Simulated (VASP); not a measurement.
# ZrPbO3 (Pmma) in VASP: single point with r2SCAN

Aim: the single point of ZrPbO3 with r2SCAN.

Everything below comes from runs of VASP 6.6.1. Logs are shortened: lines on timing, memory, paths and dates and some standing lists are left out, and cuts for length are marked.

## 1. The cell of the first run

It takes space group Pmma (No. 51, orthorhombic). Conventional cell: a = 8.319 Å, b = 4.160 Å, c = 4.160 Å, α = 90.00°, β = 90.00°, γ = 90.00°. Within 2.6 Å of Zr (site symmetry mm2) lie 6 O at 1.98 to 2.18 Å. Within 3.9 Å of Pb (site symmetry 2/m) lie 12 O at 2.93 to 2.96 Å and 8 Zr at 3.60 to 3.61 Å. Within 2.6 Å of O (site symmetry mm2) lie 2 Zr at 1.98 to 2.18 Å. O (site symmetry 2/m) has 2 Zr at 2.08 Å and 8 O at 2.88 to 3.01 Å and 4 Pb at 2.94 Å within 3.1 Å. O (site symmetry mm2) has 2 Zr at 2.08 Å and 8 O at 2.86 to 3.02 Å and 4 Pb at 2.93 to 2.96 Å within 3.1 Å.

## 2. Single point, r2SCAN (atoms displaced along a vibrational mode)

Contents of POSCAR:

```
ZrPbO3
1.0
    4.1595502735      0.0000000000      0.0000000000
    0.0000000000      4.1595502735      0.0000000000
    0.0000000000      0.0000000000      8.3191005470
Zr Pb O
2 2 6
Direct
    0.0018773857      0.0000000000      0.0000000000
   -0.0018773857      0.0000000000      0.5000000000
    0.5000000000      0.5000000000      0.2500000000
    0.5000000000      0.5000000000      0.7500000000
    0.4783630455      0.0000000000      0.0000000000
    0.5216369545      0.0000000000      0.5000000000
    0.0000000000      0.0000000000      0.2500000000
    0.0000000000      0.0000000000      0.7500000000
    0.0049095421      0.5000000000      0.0000000000
   -0.0049095421      0.5000000000      0.5000000000
```

Contents of INCAR.step1:

```
ALGO = Normal
EDIFF = 1E-4
ENCUT = 520
GGA = PE
ISMEAR = 0
LASPH = T
LCHARG = F
LREAL = F
LWAVE = T
NBANDS = 55
NELM = 100
PREC = Accurate
SIGMA = 0.05
```

Contents of INCAR.step2:

```
ALGO = Normal
EDIFF = 1E-6
ENCUT = 520
ISIF = 2
ISMEAR = 0
ISTART = 1
LASPH = T
LCHARG = T
LELF = T
LMIXTAU = T
LREAL = F
LVHAR = T
LWAVE = F
METAGGA = R2SCAN
NBANDS = 55
NELM = 100
PREC = Accurate
SIGMA = 0.05
```

Contents of KPOINTS:

```
k-points
0
Gamma
  6 6 4
```

Potentials or basis: VASP PAW PBE potentials, release 64 (Zr_sv, Pb_d, O).

The run is started by

```console
$ cat potpaw_PBE.64/Zr_sv/POTCAR potpaw_PBE.64/Pb_d/POTCAR potpaw_PBE.64/O/POTCAR > POTCAR
$ cp INCAR.step1 INCAR
$ mpirun -np 1 vasp_std > vasp.out
$ cp INCAR.step2 INCAR
$ mpirun -np 1 vasp_std > vasp.out
```

OUTCAR:

```text
EDIFF = 1E-6
   ENCUT = 520
   ISIF = 2
   ISMEAR = 0
   ISTART = 1
   LASPH = T
   LREAL = F
   METAGGA = R2SCAN
   NELM = 100
   PREC = Accurate

 ion  position               nearest neighbor table
   1  0.002  0.000  0.000-   5 1.98   7 2.08   8 2.08   9 2.08   9 2.08   5 2.18   3 3.60   4 3.60
                             3 3.60   4 3.60   4 3.61   3 3.61   3 3.61   4 3.61
   2  0.998  0.000  0.500-   6 1.98   7 2.08   8 2.08  10 2.08  10 2.08   6 2.18   4 3.60   3 3.60
                             4 3.60   3 3.60   3 3.61   3 3.61   4 3.61   4 3.61
   3  0.500  0.500  0.250-   9 2.93  10 2.93   7 2.94   7 2.94   7 2.94   7 2.94   6 2.94   6 2.94
                             5 2.94   5 2.94  10 2.96   9 2.96   1 3.60   2 3.60   2 3.60   1 3.60
   4  0.500  0.500  0.750-   9 2.93  10 2.93   8 2.94   8 2.94   8 2.94   8 2.94   6 2.94   6 2.94
                             5 2.94   5 2.94  10 2.96   9 2.96   1 3.60   2 3.60   2 3.60   1 3.60
   5  0.478  0.000  0.000-   1 1.98   1 2.18   3 2.94   4 2.94   3 2.94   4 2.94
   6  0.522  0.000  0.500-   2 1.98   2 2.18   4 2.94   3 2.94   4 2.94   3 2.94
   7  0.000  0.000  0.250-   1 2.08   2 2.08   3 2.94   3 2.94   3 2.94   3 2.94
   8  0.000  0.000  0.750-   1 2.08   2 2.08   4 2.94   4 2.94   4 2.94   4 2.94
   9  0.005  0.500  0.000-   1 2.08   1 2.08   4 2.93   3 2.93   3 2.96   4 2.96
  10  0.995  0.500  0.500-   2 2.08   2 2.08   4 2.93   3 2.93   3 2.96   4 2.96

  LATTYP: Found a simple tetragonal cell.
 ALAT       =     4.1595502735
 C/A-ratio  =     2.0000000000

  Lattice vectors:

 A1 = (   4.1595502735,   0.0000000000,   0.0000000000)
 A2 = (   0.0000000000,   4.1595502735,   0.0000000000)
 A3 = (   0.0000000000,   0.0000000000,   8.3191005470)

Analysis of symmetry for initial positions (statically):
=====================================================================
 Subroutine PRICEL returns:
 Original cell was already a primitive cell.

 Routine SETGRP: Setting up the symmetry group for a
 simple tetragonal supercell.

 Subroutine GETGRP returns: Found  8 space group operations
 (whereof  4 operations were pure point group operations)
 out of a pool of 16 trial point group operations.

The static configuration has the point symmetry C_2v.
 The point group associated with its full space group is D_2h.

Analysis of symmetry for dynamics (positions and initial velocities):
=====================================================================
 Subroutine PRICEL returns:
 Original cell was already a primitive cell.

 Routine SETGRP: Setting up the symmetry group for a
 simple tetragonal supercell.

 Subroutine GETGRP returns: Found  8 space group operations
 (whereof  4 operations were pure point group operations)
 out of a pool of 16 trial point group operations.

The dynamic configuration has the point symmetry C_2v.
 The point group associated with its full space group is D_2h.

 Subroutine INISYM returns: Found  8 space group operations
 (whereof  4 operations are pure point group operations),
 and found     1 'primitive' translations

----------------------------------------------------------------------------------------

                                     Primitive cell

  volume of cell :     143.9359

  direct lattice vectors                    reciprocal lattice vectors
     4.159550273  0.000000000  0.000000000     0.240410606  0.000000000  0.000000000
     0.000000000  4.159550273  0.000000000     0.000000000  0.240410606  0.000000000
     0.000000000  0.000000000  8.319100547     0.000000000  0.000000000  0.120205303

  length of vectors
     4.159550273  4.159550273  8.319100547     0.240410606  0.240410606  0.120205303

  position of ions in fractional coordinates (direct lattice)
     0.001877386  0.000000000  0.000000000
     0.998122614  0.000000000  0.500000000
     0.500000000  0.500000000  0.250000000
     0.500000000  0.500000000  0.750000000
     0.478363045  0.000000000  0.000000000
     0.521636955  0.000000000  0.500000000
     0.000000000  0.000000000  0.250000000
     0.000000000  0.000000000  0.750000000
     0.004909542  0.500000000  0.000000000
     0.995090458  0.500000000  0.500000000

  ion indices of the primitive-cell ions
   primitive index   ion index
                 1           1
                 2           2
                 3           3
                 4           4
                 5           5
                 6           6
                 7           7
                 8           8
                 9           9
                10          10

----------------------------------------------------------------------------------------

 KPOINTS: k-points

Automatic generation of k-mesh.
 Grid dimensions read from file:
 generate k-points for:    6    6    4

 Generating k-lattice:

  Cartesian coordinates                     Fractional coordinates (reciprocal lattice)
     0.040068434  0.000000000  0.000000000     0.166666667  0.000000000  0.000000000
     0.000000000  0.040068434  0.000000000     0.000000000  0.166666667  0.000000000
     0.000000000  0.000000000  0.030051326     0.000000000  0.000000000  0.250000000

  Length of vectors
     0.040068434  0.040068434  0.030051326

  Shift w.r.t. Gamma in fractional coordinates (k-lattice)
     0.000000000  0.000000000  0.000000000

 Subroutine IBZKPT returns following result:
 ===========================================

 Found     48 irreducible k-points:

 Following reciprocal coordinates:
            Coordinates               Weight
  0.000000  0.000000  0.000000      1.000000
  0.166667  0.000000  0.000000      2.000000
  0.000000  0.166667  0.000000      2.000000
  0.333333  0.000000  0.000000      2.000000
  0.000000  0.333333  0.000000      2.000000
  0.500000  0.000000  0.000000      1.000000
[... 16 lines left out ...]
  0.000000  0.500000  0.250000      2.000000
  0.166667  0.166667  0.250000      8.000000
 [... further k-points ...]
   k-points           NKPTS =     48   k-points in BZ     NKDIM =     48   number of bands    NBANDS=     55
   number of dos      NEDOS =    301   number of ions     NIONS =     10
   total plane-waves  NPLWV =  65536
   dimension x,y,z NGX =    32 NGY =   32 NGZ =   64
   dimension x,y,z NGXF=    64 NGYF=   64 NGZF=  128
   ions per type =               2   2   6
   NGX,Y,Z   is equivalent  to a cutoff of  12.79, 12.79, 12.79 a.u.
   NGXF,Y,Z  is equivalent  to a cutoff of  25.58, 25.58, 25.58 a.u.
 SYSTEM =  unknown system
   PREC   = accura    normal or accurate (medium, high low for compatibility)
   ISTART =      1    job   : 0-new  1-cont  2-samecut
   ICHARG =      0    charge: 1-file 2-atom 10-const
   ISPIN  =      1    spin polarized calculation?
   LNONCOLLINEAR =      F non collinear calculations
   LSORBIT =      F    spin-orbit coupling
   LASPH  =      T    aspherical Exc in radial PAW
   ENCUT  =  520.0 eV  38.22 Ry    6.18 a.u.   7.73  7.73 15.47*2*pi/ulx,y,z
   NELM   =    100;   NELMIN=  2; NELMDL=  0     # of ELM steps
   EDIFF  = 0.1E-05   stopping-criterion for ELM
   LREAL  =      F    real-space projection
   EDIFFG = 0.1E-04   stopping-criterion for IOM
   NSW    =      0    number of steps for IOM
   IBRION =     -1    ionic relax: 0-MD 1-quasi-New 2-CG
   NFREE  =      0    steps in history (QN), initial steepest desc. (CG)
   ISIF   =      2    stress and relaxation
   ISYM   =      2    0-nonsym 1-usesym 2-fastsym
   POTIM  = 0.5000    time-step for ionic-motion
   TEBEG  =    0.0;   TEEND  =   0.0 temperature during run
   PSTRESS=    0.0 pullay stress
   NELECT =      88.0000    total number of electrons
   NUPDOWN=      -1.0000    fix difference up-down
   EMIN   =  10.00;   EMAX   =-10.00  energy-range for DOS
   EFERMI =   0.00;   METHOD = LEGACY
   ISMEAR =     0;   SIGMA  =   0.05  broadening in eV -4-tet -1-fermi 0-gaus
   EFERMI_NEDOS =   21; number of points for ismear=-14 and -15
   IALGO  =     38    algorithm
   IMIX   =      4    mixing-type and parameters
     AMIX     =   0.40;   BMIX     =  1.00
     AMIX_MAG =   1.60;   BMIX_MAG =  1.00
  volume/ion in A,a.u.               =      14.39        97.13
  Fermi-wavevector in a.u.,A,eV,Ry     =   1.389460  2.625698 26.267391  1.930599
  Thomas-Fermi vector in A             =   2.513488
   LORBIT       =      0    0 simple, 1 ext, 2 COOP (PROOUT), +10 PAW based schemes
   METAGGA = R2SCAN    functional components
   LHFCALC =     F    Hartree Fock is set to
   AEXX    =    0.0000 exact exchange contribution
   IVDW    =     0    specifies the selected vdW correction
   LEPSILON=     F    determine dielectric tensor
   LRPA    =     F    only Hartree local field effects (RPA)
 non-spin polarized calculation
 Gauss-broadening in eV      SIGMA  =   0.05
  energy-cutoff  :      520.00
  volume of cell :      143.94
 maximum number of plane-waves:      3910
   NGX = 15   NGY = 15   NGZ = 31

 number of electron      88.0000004 magnetization

 Free energy of the ion-electron system (eV)
  ---------------------------------------------------
  ext. energy  EPLUGINS =         0.00000000
  ---------------------------------------------------
  free energy    TOTEN  =      -220.56360806 eV

  energy without entropy =     -220.56360806  energy(sigma->0) =     -220.56360806

 E-fermi :   5.4637     XC(G=0): -11.5768

 val. band max:        5.1432414208   @ k =   0.0000   0.5000   0.0000
 cond. band min:       7.9670689169   @ k =   0.0000   0.0000   0.0000
 fundamental gap:      2.8238274961
 Fermi energy:         5.4636929515

 k-point     1 :       0.0000    0.0000    0.0000
  band No.  band energies     occupation
      1     -43.2655      2.00000
      2     -43.2612      2.00000
      3     -21.0449      2.00000
      4     -20.7923      2.00000
      5     -20.7857      2.00000
      6     -20.7231      2.00000
[... 47 lines left out ...]
     54      12.0827      0.00000
     55      12.2478      0.00000

 k-point     2 :       0.1667    0.0000    0.0000
  band No.  band energies     occupation
      1     -43.2645      2.00000
      2     -43.2602      2.00000
      3     -21.0423      2.00000
      4     -20.8759      2.00000
      5     -20.8682      2.00000
      6     -20.7215      2.00000
[... 1268 lines left out ...]
 k-point    24 :       0.1667    0.1667    0.2500
  band No.  band energies     occupation
      1     -43.2628      2.00000
      2     -43.2597      2.00000
      3     -20.9957      2.00000
      4     -20.8729      2.00000
      5     -20.8674      2.00000
      6     -20.8050      2.00000
[... 47 lines left out ...]
     54      11.3891      0.00000
     55      11.7660      0.00000

 [... further k-points ...]
[... 5 lines left out ...]
  --------------------------------------------------------------------------------------
  -------------------------------------------------------------------------------------
  Total        1.7635369      0.5631055      0.5415771      0.0000000      0.0000000      0.0000000
  in kB       19.6302583      6.2680321      6.0283957      0.0000000      0.0000000      0.0000000
  external PRESSURE =      10.6422287 kB  Pullay stress =       0.0000000 kB

 VOLUME and BASIS-vectors are now :
 -----------------------------------------------------------------------------
  energy-cutoff  :      520.00
  volume of cell :      143.94
      direct lattice vectors                 reciprocal lattice vectors
     4.159550273  0.000000000  0.000000000     0.240410606  0.000000000  0.000000000
     0.000000000  4.159550273  0.000000000     0.000000000  0.240410606  0.000000000
     0.000000000  0.000000000  8.319100547     0.000000000  0.000000000  0.120205303

 POSITION                                       TOTAL-FORCE (eV/Angst)
 -----------------------------------------------------------------------------------
      0.00781      0.00000      0.00000        -0.882315      0.000000      0.000000
      4.15174      0.00000      4.15955         0.882315      0.000000      0.000000
      2.07978      2.07978      2.07978        -0.000000      0.000000     -0.000000
      2.07978      2.07978      6.23933        -0.000000      0.000000      0.000000
      1.98978      0.00000      0.00000         1.653980      0.000000      0.000000
      2.16978      0.00000      4.15955        -1.653980      0.000000      0.000000
      0.00000      0.00000      2.07978        -0.000000      0.000000     -0.000000
      0.00000      0.00000      6.23933        -0.000000      0.000000      0.000000
      0.02042      2.07978      0.00000        -0.347072      0.000000      0.000000
      4.13913      2.07978      4.15955         0.347072      0.000000      0.000000
 -----------------------------------------------------------------------------------
    total drift:                                0.000000      0.000000      0.000000

  FREE ENERGIE OF THE ION-ELECTRON SYSTEM (eV)
  ---------------------------------------------------
  free  energy   TOTEN  =      -220.5636080576 eV

  energy  without entropy=     -220.5636080576  energy(sigma->0) =     -220.56360806
```

Run time: 8.2 min. Hardware: 1 thread of Intel Xeon 6975P-C (Granite Rapids), shared host; peak memory 0.47 GiB.

Results:

| Property | Result |
| --- | --- |
| Free energy | -220.5636 eV |
| Pressure | 1.1 GPa |
| Largest force | 1.654 eV/Å |
| Band gap on the k mesh | 2.82 eV |

Forces on the atoms (eV/Å):
```
Zr  -0.882  0.000  0.000
Zr   0.882  0.000  0.000
Pb   0.000  0.000  0.000
Pb   0.000  0.000  0.000
O    1.654  0.000  0.000
O   -1.654  0.000  0.000
O    0.000  0.000  0.000
O    0.000  0.000  0.000
O   -0.347  0.000  0.000
O    0.347  0.000  0.000
```

Levels at points of the mesh, in eV from the valence-band top:
| k point | band 41 | band 42 | band 43 | band 44 | band 45 | band 46 | band 47 | band 48 |
| --- | --- | --- | --- | --- | --- | --- | --- | --- |
| (0.00, 0.00, 0.00) | -0.50 | -0.45 | -0.45 | -0.09 | 2.82 | 4.25 | 4.29 | 4.30 |
| (0.50, 0.00, 0.00) | -0.49 | -0.48 | -0.05 | -0.02 | 2.83 | 4.30 | 4.80 | 4.86 |
| (0.00, 0.50, 0.00) | -0.51 | -0.49 | -0.06 | 0.00 | 2.82 | 4.11 | 4.73 | 4.80 |
| (0.50, 0.50, 0.00) | -0.04 | -0.04 | -0.02 | -0.02 | 4.80 | 4.87 | 4.88 | 6.09 |
| (0.00, 0.00, 0.50) | -0.53 | -0.53 | -0.51 | -0.51 | 4.29 | 4.29 | 4.60 | 4.60 |
| (0.50, 0.00, 0.50) | -0.71 | -0.71 | -0.41 | -0.41 | 3.89 | 3.89 | 5.22 | 5.22 |
| (0.00, 0.50, 0.50) | -0.74 | -0.74 | -0.41 | -0.41 | 3.83 | 3.83 | 5.06 | 5.06 |
| (0.50, 0.50, 0.50) | -0.55 | -0.55 | -0.03 | -0.03 | 5.23 | 5.23 | 5.23 | 5.23 |

Caveat: the cell differs from its parent crystal (atoms displaced along a vibrational mode); the PAW data sets were made with another functional, which shifts forces and pressure a little; spin-orbit coupling is left out, which moves the levels of the heavy elements.
